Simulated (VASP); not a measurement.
# RbLuS2 in VASP: a series of runs

RbLuS2 is run at these levels: PBEsol; tasks: single point.

Program: VASP 6.6.1. These are calculated values, not measurements. Logs are shortened: lines on timing, memory, paths and dates and some standing lists are left out, and cuts for length are marked.

### Step 1. The cell of the first run

The typed cell holds 4 atoms: a = 7.891 Å, b = 7.869 Å, c = 7.863 Å, α = 28.90°, β = 28.99°, γ = 28.92°.

### Step 2. Single point, PBEsol (equal xy, yz and zx engineering shears of +0.5 %)

INCAR

```
SYSTEM = RbLuS2
PREC = Accurate
ENCUT = 520
EDIFF = 1E-6
ISMEAR = 0
SIGMA = 0.01
LREAL = .False.
LASPH = .True.
NELM = 80
ALGO = Normal
ISIF = 2
LWAVE = .False.
LCHARG = .True.
GGA = PS
LELF = .True.
LVHAR = .True.
NBANDS = 31
```

KPOINTS

```
regular mesh
0
Gamma
  6 6 6
  0 0 0
```

POSCAR

```
RbLuS2
1.0
    1.9890770253      1.1596394012      7.5471110014
   -1.9457008983      1.1498024564      7.5372740566
    0.0131690194     -2.2528967112      7.5336734849
Rb Lu S
1 1 2
Direct
    0.0000000000      0.0000000000      0.0000000000
    0.5000000000      0.5000000000      0.5000000000
    0.2279293494      0.2311306270      0.2316518214
    0.7720706506      0.7688693730      0.7683481786
```

Potentials or basis: VASP PAW PBE potentials, release 64 (Rb_sv, Lu, S).

Run with:

```sh
$ cat potpaw_PBE.64/Rb_sv/POTCAR potpaw_PBE.64/Lu/POTCAR potpaw_PBE.64/S/POTCAR > POTCAR
$ mpirun -np 1 vasp_std > vasp.out
```

OUTCAR:

```text
SYSTEM = RbLuS2
   PREC = Accurate
   ENCUT = 520
   EDIFF = 1E-6
   ISMEAR = 0
   LREAL = .False.
   LASPH = .True.
   NELM = 80
   ISIF = 2
   GGA = PS

 ion  position               nearest neighbor table
   1  0.000  0.000  0.000-   4 3.24   3 3.24   4 3.25   3 3.25   4 3.28   3 3.28   2 4.39   2 4.39
                             2 4.40   2 4.40   2 4.41   2 4.41
   2  0.500  0.500  0.500-   3 2.68   4 2.68   4 2.69   3 2.69   3 2.69   4 2.69   1 4.39   1 4.39
                             1 4.40   1 4.40   1 4.41   1 4.41
   3  0.228  0.231  0.232-   2 2.68   2 2.69   2 2.69   1 3.24   1 3.25   1 3.28
   4  0.772  0.769  0.768-   2 2.68   2 2.69   2 2.69   1 3.24   1 3.25   1 3.28

  LATTYP: Found a triclinic cell.
 ALAT       =     3.9262636111
 B/A-ratio  =     1.0021748170
 C/A-ratio  =     2.0027513253
 COS(alpha) =     0.0033536425
 COS(beta)  =     0.2482581946
 COS(gamma) =     0.4967424941

  Lattice vectors:

 A1 = (   1.9588699177,  -3.4026991676,  -0.0036005717)
 A2 = (   3.9347779236,   0.0098369448,   0.0098369448)
 A3 = (   0.0131690194,  -2.2528967112,   7.5336734849)

Analysis of symmetry for initial positions (statically):
=====================================================================
 Subroutine PRICEL returns:
 Original cell was already a primitive cell.

 Routine SETGRP: Setting up the symmetry group for a
 triclinic supercell.

 Subroutine GETGRP returns: Found  2 space group operations
 (whereof  2 operations were pure point group operations)
 out of a pool of  2 trial point group operations.

The static configuration has the point symmetry S_2 .

Analysis of symmetry for dynamics (positions and initial velocities):
=====================================================================
 Subroutine PRICEL returns:
 Original cell was already a primitive cell.

 Routine SETGRP: Setting up the symmetry group for a
 triclinic supercell.

 Subroutine GETGRP returns: Found  2 space group operations
 (whereof  2 operations were pure point group operations)
 out of a pool of  2 trial point group operations.

The dynamic configuration has the point symmetry S_2 .

 Subroutine INISYM returns: Found  2 space group operations
 (whereof  2 operations are pure point group operations),
 and found     1 'primitive' translations

----------------------------------------------------------------------------------------

                                     Primitive cell

  volume of cell :     101.0874

  direct lattice vectors                    reciprocal lattice vectors
     1.989077025  1.159639401  7.547111001     0.253670946  0.145987867  0.043213313
    -1.945700898  1.149802456  7.537274057    -0.254623290  0.147255433  0.044480879
     0.013169019 -2.252896711  7.533673485     0.000621573 -0.293574071  0.044944841

  length of vectors
     7.890505397  7.868818074  7.863329650     0.295852660  0.297482320  0.296995219

  position of ions in fractional coordinates (direct lattice)
     0.000000000  0.000000000  0.000000000
     0.500000000  0.500000000  0.500000000
     0.227929349  0.231130627  0.231651821
     0.772070651  0.768869373  0.768348179

  ion indices of the primitive-cell ions
   primitive index   ion index
                 1           1
                 2           2
                 3           3
                 4           4

----------------------------------------------------------------------------------------

 KPOINTS: regular mesh

Automatic generation of k-mesh.
 Grid dimensions read from file:
 generate k-points for:    6    6    6

 Generating k-lattice:

  Cartesian coordinates                     Fractional coordinates (reciprocal lattice)
     0.042278491  0.024331311  0.007202219     0.166666667  0.000000000  0.000000000
    -0.042437215  0.024542572  0.007413480     0.000000000  0.166666667 -0.000000000
     0.000103596 -0.048929012  0.007490807     0.000000000  0.000000000  0.166666667

  Length of vectors
     0.049308777  0.049580387  0.049499203

  Shift w.r.t. Gamma in fractional coordinates (k-lattice)
     0.000000000  0.000000000  0.000000000

 Subroutine IBZKPT returns following result:
 ===========================================

 Found    112 irreducible k-points:

 Following reciprocal coordinates:
            Coordinates               Weight
  0.000000  0.000000  0.000000      1.000000
  0.166667  0.000000  0.000000      2.000000
  0.333333  0.000000  0.000000      2.000000
  0.500000  0.000000  0.000000      1.000000
  0.000000  0.166667  0.000000      2.000000
  0.166667  0.166667  0.000000      2.000000
[... 16 lines left out ...]
  0.333333  0.000000  0.166667      2.000000
  0.500000  0.000000  0.166667      2.000000
 [... further k-points ...]
   k-points           NKPTS =    112   k-points in BZ     NKDIM =    112   number of bands    NBANDS=     31
   number of dos      NEDOS =    301   number of ions     NIONS =      4
   total plane-waves  NPLWV = 216000
   dimension x,y,z NGX =    60 NGY =   60 NGZ =   60
   dimension x,y,z NGXF=   120 NGYF=  120 NGZF=  120
   ions per type =               1   1   2
   NGX,Y,Z   is equivalent  to a cutoff of  12.64, 12.68, 12.69 a.u.
   NGXF,Y,Z  is equivalent  to a cutoff of  25.28, 25.35, 25.37 a.u.
 SYSTEM =  RbLuS2
   PREC   = accura    normal or accurate (medium, high low for compatibility)
   ISTART =      0    job   : 0-new  1-cont  2-samecut
   ICHARG =      2    charge: 1-file 2-atom 10-const
   ISPIN  =      1    spin polarized calculation?
   LNONCOLLINEAR =      F non collinear calculations
   LSORBIT =      F    spin-orbit coupling
   LASPH  =      T    aspherical Exc in radial PAW
   ENCUT  =  520.0 eV  38.22 Ry    6.18 a.u.  14.67 14.63 14.62*2*pi/ulx,y,z
   NELM   =     80;   NELMIN=  2; NELMDL= -5     # of ELM steps
   EDIFF  = 0.1E-05   stopping-criterion for ELM
   LREAL  =      F    real-space projection
   EDIFFG = 0.1E-04   stopping-criterion for IOM
   NSW    =      0    number of steps for IOM
   IBRION =     -1    ionic relax: 0-MD 1-quasi-New 2-CG
   NFREE  =      0    steps in history (QN), initial steepest desc. (CG)
   ISIF   =      2    stress and relaxation
   ISYM   =      2    0-nonsym 1-usesym 2-fastsym
   POTIM  = 0.5000    time-step for ionic-motion
   TEBEG  =    0.0;   TEEND  =   0.0 temperature during run
   PSTRESS=    0.0 pullay stress
   NELECT =      46.0000    total number of electrons
   NUPDOWN=      -1.0000    fix difference up-down
   EMIN   =  10.00;   EMAX   =-10.00  energy-range for DOS
   EFERMI =   0.00;   METHOD = LEGACY
   ISMEAR =     0;   SIGMA  =   0.01  broadening in eV -4-tet -1-fermi 0-gaus
   EFERMI_NEDOS =   21; number of points for ismear=-14 and -15
   IALGO  =     38    algorithm
   IMIX   =      4    mixing-type and parameters
     AMIX     =   0.40;   BMIX     =  1.00
     AMIX_MAG =   1.60;   BMIX_MAG =  1.00
  volume/ion in A,a.u.               =      25.27       170.54
  Fermi-wavevector in a.u.,A,eV,Ry     =   1.259201  2.379545 21.573227  1.585587
  Thomas-Fermi vector in A             =   2.392773
   LORBIT       =      0    0 simple, 1 ext, 2 COOP (PROOUT), +10 PAW based schemes
   GGA     = PS    functional components
   LHFCALC =     F    Hartree Fock is set to
   AEXX    =    0.0000 exact exchange contribution
   IVDW    =     0    specifies the selected vdW correction
   LEPSILON=     F    determine dielectric tensor
   LRPA    =     F    only Hartree local field effects (RPA)
 non-spin polarized calculation
 Gauss-broadening in eV      SIGMA  =   0.01
  energy-cutoff  :      520.00
  volume of cell :      101.09
 maximum number of plane-waves:      2749
 NGX is ok and might be reduce to    60
   NGX = 29   NGY = 29   NGZ = 29

 number of electron      46.0000000 magnetization

 Free energy of the ion-electron system (eV)
  ---------------------------------------------------
  ext. energy  EPLUGINS =         0.00000000
  ---------------------------------------------------
  free energy    TOTEN  =       -22.11997216 eV

  energy without entropy =      -22.11997216  energy(sigma->0) =      -22.11997216

 E-fermi :   2.0445     XC(G=0):  -9.5879

 val. band max:        1.9602873199   @ k =   0.0000   0.0000   0.0000
 cond. band min:       4.0194739818   @ k =   0.5000   0.0000   0.5000
 fundamental gap:      2.0591866619
 Fermi energy:         2.0444841928

 k-point     1 :       0.0000    0.0000    0.0000
  band No.  band energies     occupation
      1     -52.9755      2.00000
      2     -24.0260      2.00000
      3     -23.7224      2.00000
      4     -23.6055      2.00000
      5     -23.6040      2.00000
      6      -9.8993      2.00000
[... 23 lines left out ...]
     30       7.6420      0.00000
     31       8.3986      0.00000

 k-point     2 :       0.1667    0.0000    0.0000
  band No.  band energies     occupation
      1     -52.9747      2.00000
      2     -24.0086      2.00000
      3     -23.7150      2.00000
      4     -23.6409      2.00000
      5     -23.6116      2.00000
      6      -9.7346      2.00000
[... 23 lines left out ...]
     30       8.0437      0.00000
     31       9.1770      0.00000

 k-point     3 :       0.3333    0.0000    0.0000
  band No.  band energies     occupation
      1     -52.9731      2.00000
      2     -23.9733      2.00000
      3     -23.7116      2.00000
      4     -23.6991      2.00000
      5     -23.6266      2.00000
      6      -9.4726      2.00000
[... 23 lines left out ...]
     30       8.5343      0.00000
     31       9.0201      0.00000

 k-point     4 :       0.5000    0.0000    0.0000
  band No.  band energies     occupation
      1     -52.9722      2.00000
      2     -23.9555      2.00000
      3     -23.7452      2.00000
      4     -23.6923      2.00000
      5     -23.6342      2.00000
      6      -9.4863      2.00000
[... 635 lines left out ...]
     30       8.0838      0.00000
     31       9.1077      0.00000

 k-point    23 :       0.3333    0.0000    0.1667
  band No.  band energies     occupation
      1     -52.9734      2.00000
      2     -23.9816      2.00000
      3     -23.7038      2.00000
      4     -23.6867      2.00000
      5     -23.6305      2.00000
      6      -9.5168      2.00000
[... 23 lines left out ...]
     30       8.4624      0.00000
     31       9.2541      0.00000

 k-point    24 :       0.5000    0.0000    0.1667
  band No.  band energies     occupation
      1     -52.9722      2.00000
      2     -23.9549      2.00000
      3     -23.7270      2.00000
      4     -23.6926      2.00000
      5     -23.6533      2.00000
      6      -9.3591      2.00000
[... 23 lines left out ...]
     30       8.8067      0.00000
     31       9.1683      0.00000

 [... further k-points ...]

------------------------ aborting loop because EDIFF is reached ----------------------------------------

  FORCE on cell =-STRESS in cart. coord.  units (eV):
  Direction    XX          YY          ZZ          XY          YZ          ZX
  --------------------------------------------------------------------------------------
  -------------------------------------------------------------------------------------
  Total        0.0651036      0.1358757      0.1328901     -0.1454738     -0.0959380     -0.1301771
  in kB        1.0318542      2.1535513      2.1062315     -2.3056767     -1.5205618     -2.0632327
  external PRESSURE =       1.7638790 kB  Pullay stress =       0.0000000 kB

 VOLUME and BASIS-vectors are now :
 -----------------------------------------------------------------------------
  energy-cutoff  :      520.00
  volume of cell :      101.09
      direct lattice vectors                 reciprocal lattice vectors
     1.989077025  1.159639401  7.547111001     0.253670946  0.145987867  0.043213313
    -1.945700898  1.149802456  7.537274057    -0.254623290  0.147255433  0.044480879
     0.013169019 -2.252896711  7.533673485     0.000621573 -0.293574071  0.044944841

 POSITION                                       TOTAL-FORCE (eV/Angst)
 -----------------------------------------------------------------------------------
      0.00000      0.00000      0.00000        -0.000000      0.000000     -0.000000
      0.02827      0.02827     11.30903         0.000000      0.000000     -0.000000
      0.00671      0.00818      5.20749        -0.000288     -0.000038      0.022750
      0.04984      0.04836     17.41057         0.000288      0.000038     -0.022750
 -----------------------------------------------------------------------------------
    total drift:                               -0.000000      0.000000      0.000000

  FREE ENERGIE OF THE ION-ELECTRON SYSTEM (eV)
  ---------------------------------------------------
  free  energy   TOTEN  =       -22.1199721636 eV

  energy  without entropy=      -22.1199721636  energy(sigma->0) =      -22.11997216
```

Wall time 12 min (1 thread of Intel Xeon Platinum 8488C (Sapphire Rapids), shared host); peak memory 0.7 GiB.

Results:

```
Free energy            : -22.1200 eV
Pressure               : 0.2 GPa
Largest force          : 0.023 eV/Å
Band gap on the k mesh : 2.06 eV (least direct gap 2.90 eV)
```

Forces in eV/Å, atoms in the order of the input:
```
Rb   0.000  0.000  0.000
Lu   0.000  0.000  0.000
S    0.000  0.000  0.023
S    0.000  0.000 -0.023
```

Stress tensor (GPa, compression positive):
```
 0.10 -0.23 -0.21
-0.23  0.22 -0.15
-0.21 -0.15  0.21
```

Levels at points of the mesh, in eV from the valence-band top:
| k point | band 21 | band 22 | band 23 | band 24 | band 25 | band 26 |
| --- | --- | --- | --- | --- | --- | --- |
| (0.00, 0.00, 0.00) | -0.30 | -0.02 | 0.00 | 3.08 | 3.60 | 3.62 |
| (0.50, 0.00, 0.00) | -1.47 | -1.34 | -0.97 | 2.59 | 4.11 | 5.24 |
| (0.00, 0.50, 0.00) | -1.47 | -1.33 | -1.00 | 2.58 | 4.08 | 5.25 |
| (0.50, 0.50, 0.00) | -1.66 | -0.87 | -0.85 | 2.06 | 4.61 | 5.59 |
| (0.00, 0.00, 0.50) | -1.47 | -1.34 | -0.98 | 2.59 | 4.08 | 5.24 |
| (0.50, 0.00, 0.50) | -1.67 | -0.87 | -0.85 | 2.06 | 4.61 | 5.58 |
| (0.00, 0.50, 0.50) | -1.65 | -0.85 | -0.84 | 2.06 | 4.61 | 5.59 |
| (0.50, 0.50, 0.50) | -1.18 | -0.13 | -0.11 | 3.68 | 3.68 | 3.71 |

Caveat: the cell differs from its parent crystal (equal xy, yz and zx engineering shears of +0.5 %); the PAW data sets were made with another functional, which shifts forces and pressure a little; spin-orbit coupling is left out, which moves the levels of the heavy elements. A k mesh can miss the band edges.

(Continued in part 2 of 2.)
